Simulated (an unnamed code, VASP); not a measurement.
# Cross-check of SrO between VASP and the unnamed code, part 2 of 2

One calculation is typed for both programs; each brings its own data sets and cutoff. How far apart do they land?  The cell is a member of a volume series, scaled by 1.02 from a relaxed one, so a pressure remains.

VASP 6.6.1 and the unnamed code.

So far. Step 3 (unnamed code: single point, PBEsol): The run ends at a pressure of -2.34 GPa.

## 6. The unnamed code: single point, PBEsol

Level of this step: the unnamed code beside VASP: Kohn-Sham DFT, plane waves, PBEsol (unnamed code).

The same cell, functional, mesh and smearing now go to the unnamed code, which takes its cutoff from its data sets.

The cell is a member of a volume series, scaled by 1.04 from a relaxed one, so a pressure remains.

The input, input.yaml:

```yaml
crystal:
  lattice:
    - [0.0, 2.60072227, 2.60072227]
    - [2.60072227, 0.0, 2.60072227]
    - [2.60072227, 2.60072227, 0.0]
  atoms:
    - { symbol: Sr, position: [0.5, 0.5, 0.5] }
    - { symbol: O, position: [0.0, 0.0, 0.0] }
hamiltonian:
  xc: pbesol
  pseudopotentials: { kind: paw }
kpoints:
  mp_grid: { grid: [11, 11, 11] }
scf:
  occupations: { method: gaussian, width: 0.05 }
  n_extra_bands: 4
output:
  forces: true
  stress: true
  eigenvalues: true
  write_density: true
  write_potential: true
  elf: true
  volumetric_format: npy
```

Run with:

```console
$ dft run input.yaml --threads 2 --pin off --max-ram 4608MiB --backend cpu --events-out ev --progress --plain --runs-dir out
```

Numbers of over 12 decimals in the logs are rounded to 6 here.

Log:

```text
[...]
Crystal: 2 atoms, lattice volume = 35.181 Å³
Basis set: ecut = 420 eV, 701 PW (Γ), exchange–correlation on 50×50×50 points (8 copies of the dense FFT grid, shifted against one another)
Bands: 12, of which v1, the nominal top of the filled ones, is band 8 counted from 1 (7 counted from 0)
Symmetry: 48 space group operations
[...]
k-points: 56 of 1331
[...]
--- Band table (eV; the first three rows and the last of 56) ---
  k-point 0: bands = [... 4 lower, -6.5859, 7.3910, 7.3910, 7.3910, 11.0015, 13.5257, 13.5257, 13.5257]
  k-point 1: bands = [... 4 lower, -6.3934, 7.1297, 7.2907, 7.2907, 11.3924, 13.4181, 13.6829, 13.6829]
  k-point 2: bands = [... 4 lower, -6.0596, 6.5684, 7.0379, 7.0379, 12.3263, 13.2753, 14.1331, 14.1331]
  k-point 55: bands = [... 4 lower, -6.0111, 6.2985, 6.9004, 6.9176, 12.9384, 13.6716, 15.8326, 18.1243]
[key lines of the parts left out:]
SCF converged after 6 iterations
Free energy (F): -4056.095616 eV
Fermi energy:    9.020893 eV
P = ⅓ Tr σ = -3.8854 GPa (-38.854 kbar)
```

It took 2.2 s on 2 threads of Arm Neoverse N1, shared host; peak memory 0.28 GiB; 3.6 s of CPU time.

The run ends at a pressure of -3.89 GPa.

## 7. Differences

Both answers:

```
              quantity  unnamed  VASP  difference
        pressure (GPa)   -3.89  -3.37       -0.52
gap on the k mesh (eV)   3.260  3.216      +0.045
```

The unnamed code's pressure holds a Pulay correction of 0.38 GPa; VASP's holds none.

## 8. The unnamed code: single point, PBEsol

With cell and atoms fixed, the geometry can't cause a difference; cores, projectors, grids and the points listed under the comparison can. The cell compared in this pair holds 35.86 Å³, against 35.18 Å³ for the pair before.

The cell is a member of a volume series, scaled by 1.06 from a relaxed one, so a pressure remains.

Changes to input.yaml since step 6:

```diff
@@ -2,5 +2,5 @@
   lattice:
-    - [0.0, 2.60072227, 2.60072227]
-    - [2.60072227, 0.0, 2.60072227]
-    - [2.60072227, 2.60072227, 0.0]
+    - [0.0, 2.61728783, 2.61728783]
+    - [2.61728783, 0.0, 2.61728783]
+    - [2.61728783, 2.61728783, 0.0]
   atoms:
```

Log:

```text
[...]
Crystal: 2 atoms, lattice volume = 35.858 Å³
Basis set: ecut = 420 eV, 725 PW (Γ), exchange–correlation on 50×50×50 points (8 copies of the dense FFT grid, shifted against one another)
Bands: 12, of which v1, the nominal top of the filled ones, is band 8 counted from 1 (7 counted from 0)
Symmetry: 48 space group operations
[...]
k-points: 56 of 1331
[...]
--- Band table (eV; the first three rows and the last of 56) ---
  k-point 0: bands = [... 4 lower, -6.8726, 7.1923, 7.1923, 7.1923, 10.6751, 13.2835, 13.2835, 13.2835]
  k-point 1: bands = [... 4 lower, -6.6734, 6.9336, 7.0953, 7.0953, 11.0631, 13.1771, 13.4374, 13.4374]
  k-point 2: bands = [... 4 lower, -6.3397, 6.3794, 6.8513, 6.8513, 11.9869, 13.0332, 13.8778, 13.8778]
  k-point 55: bands = [... 4 lower, -6.2890, 6.1240, 6.6914, 6.7016, 12.6937, 13.4106, 15.4933, 17.7779]
[key lines of the parts left out:]
SCF converged after 6 iterations
Free energy (F): -4056.076189 eV
Fermi energy:    8.825979 eV
P = ⅓ Tr σ = -5.2644 GPa (-52.644 kbar)
```

Wall time 2.3 s (2 threads); peak memory 0.29 GiB; 3.7 s of CPU time.

The run ends at a pressure of -5.26 GPa.

## 9. VASP: single point, PBEsol

The same cell, functional, mesh and smearing now go to VASP, with its own data sets and cutoff.

The input asks for a relaxation, which ended at its first step since no free force or stress exceeded the threshold; so it serves as a single point.

The input, INCAR:

```
SYSTEM = SrO
PREC = Accurate
ENCUT = 520
EDIFF = 1E-08
NELM = 100
ISMEAR = 0
SIGMA = 0.05
LREAL = .FALSE.
ALGO = Normal
GGA = PS
NBANDS = 14
LORBIT = 11
LWAVE = .FALSE.
LCHARG = .FALSE.
KPAR = 12
IBRION = 2
NSW = 30
ISIF = 4
EDIFFG = -0.002
```

The input, POSCAR:

```
SrO
1.0
    0.0000000000      2.6172878298      2.6172878298
    2.6172878298      0.0000000000      2.6172878298
    2.6172878298      2.6172878298      0.0000000000
Sr O
1 1
Direct
    0.5000000000      0.5000000000      0.5000000000
    0.0000000000      0.0000000000      0.0000000000
```

The input, KPOINTS:

```
Automatic mesh
0
Gamma
11 11 11
0 0 0
```

The projector-augmented-wave data sets are Sr_sv and O (PBE family, release 64).

Run with:

```console
$ mpirun -np 12 vasp_std
```

Log:

```text
[... set-up lines as in an earlier step ...]
 entering main loop
       N       E                     dE             d eps       ncg     rms          rms(c)
DAV:   1     0.625671435473E+02    0.62567E+02   -0.77735E+03  1568   0.106E+03
DAV:   2    -0.109888577835E+02   -0.73556E+02   -0.67028E+02  2168   0.220E+02
DAV:   3    -0.145133735800E+02   -0.35245E+01   -0.35087E+01  2318   0.420E+01
DAV:   4    -0.145766465168E+02   -0.63273E-01   -0.63247E-01  1912   0.423E+00
[...]
DAV:  14    -0.126091024296E+02    0.29801E-06   -0.14153E-07  1892   0.321E-03    0.101E-03
DAV:  15    -0.126091024397E+02   -0.10131E-07   -0.65958E-09  1384   0.656E-04    0.381E-04
DAV:  16    -0.126091024306E+02    0.91277E-08   -0.10999E-09   862   0.360E-04
   1 F= -.12609102E+02 E0= -.12609102E+02  d E =-.126091E+02
[...]
reached required accuracy - stopping structural energy minimisation
```

OUTCAR, selected parts (step 9):

```text
  Total       -1.0716384     -1.0716384     -1.0716384      0.0000000     -0.0000000     -0.0000000
  in kB      -47.8822330    -47.8822330    -47.8822330      0.0000000     -0.0000000     -0.0000000
  external PRESSURE =     -47.8822330 kB  Pullay stress =       0.0000000 kB

 POSITION                                       TOTAL-FORCE (eV/Angst)
 -----------------------------------------------------------------------------------
      2.61729      2.61729      2.61729        -0.000000     -0.000000      0.000000
      0.00000      0.00000      0.00000         0.000000      0.000000     -0.000000
 -----------------------------------------------------------------------------------
    total drift:                                0.000000      0.000000      0.000000

  FREE ENERGIE OF THE ION-ELECTRON SYSTEM (eV)
  ---------------------------------------------------
  free  energy   TOTEN  =       -12.6091024306 eV

  energy  without entropy=      -12.6091024306  energy(sigma->0) =      -12.60910243

[... 2 parts as in an earlier step ...]

[... 2 further parts left out ...]
[key lines of the parts left out:]
E-fermi :   1.5891
```

## 10. Comparison

The two programs side by side:

```
              quantity  unnamed  VASP  difference
        pressure (GPa)   -5.26  -4.79       -0.48
gap on the k mesh (eV)   3.268  3.225      +0.043
```

The unnamed code's pressure holds a Pulay correction of 0.38 GPa; VASP's holds none.

## 11. Looking for the cause

An all-electron run, which needs no data sets, serves as referee.

```
                              run  difference in gap on the k mesh (eV)
                         as above                                 0.043
The unnamed code's all-electron LAPW method                                 0.041
```

The further unnamed-code run took 11 s on 2 threads of Arm Neoverse N1, shared host.

## 12. Results

| Quantity | Value |
| --- | --- |
| difference in gap on the k mesh (single point, PBEsol, volume scaled by 1.02) | 0.046 eV |
| difference in pressure (single point, PBEsol) | -0.57 GPa |
| difference in gap on the k mesh (single point, PBEsol, volume scaled by 1.04) | 0.045 eV |
| difference in gap on the k mesh (single point, PBEsol, volume scaled by 1.06) | 0.043 eV |

The difference in gap on the k mesh is 0.046 eV (single point, PBEsol), within the 0.08 eV picked in this series as the mark of a large difference. For single point, PBEsol: no further run halves the difference in gap on the k mesh; only the unnamed code's side was varied. The all-electron run, which needs no data set, lies 0.041 eV from VASP and 0.0022 eV from the unnamed code's PAW result, so it sides with the unnamed code. Differences of this kind measure data sets and numerical settings, not the functional's error against experiment.

[Lines on the potential files, build, host, timing and source positions are cut from VASP's logs without a mark.]

[Logs are printed without paths, hosts, clocks, repeated set-up lines and the standing remarks that a program may print on its own settings, such as how far it seeks lower states.]

[Hosts, paths, dates, database ids (printed as entryN), source tags and the programs' standing remarks are cut or masked in the printed files.]
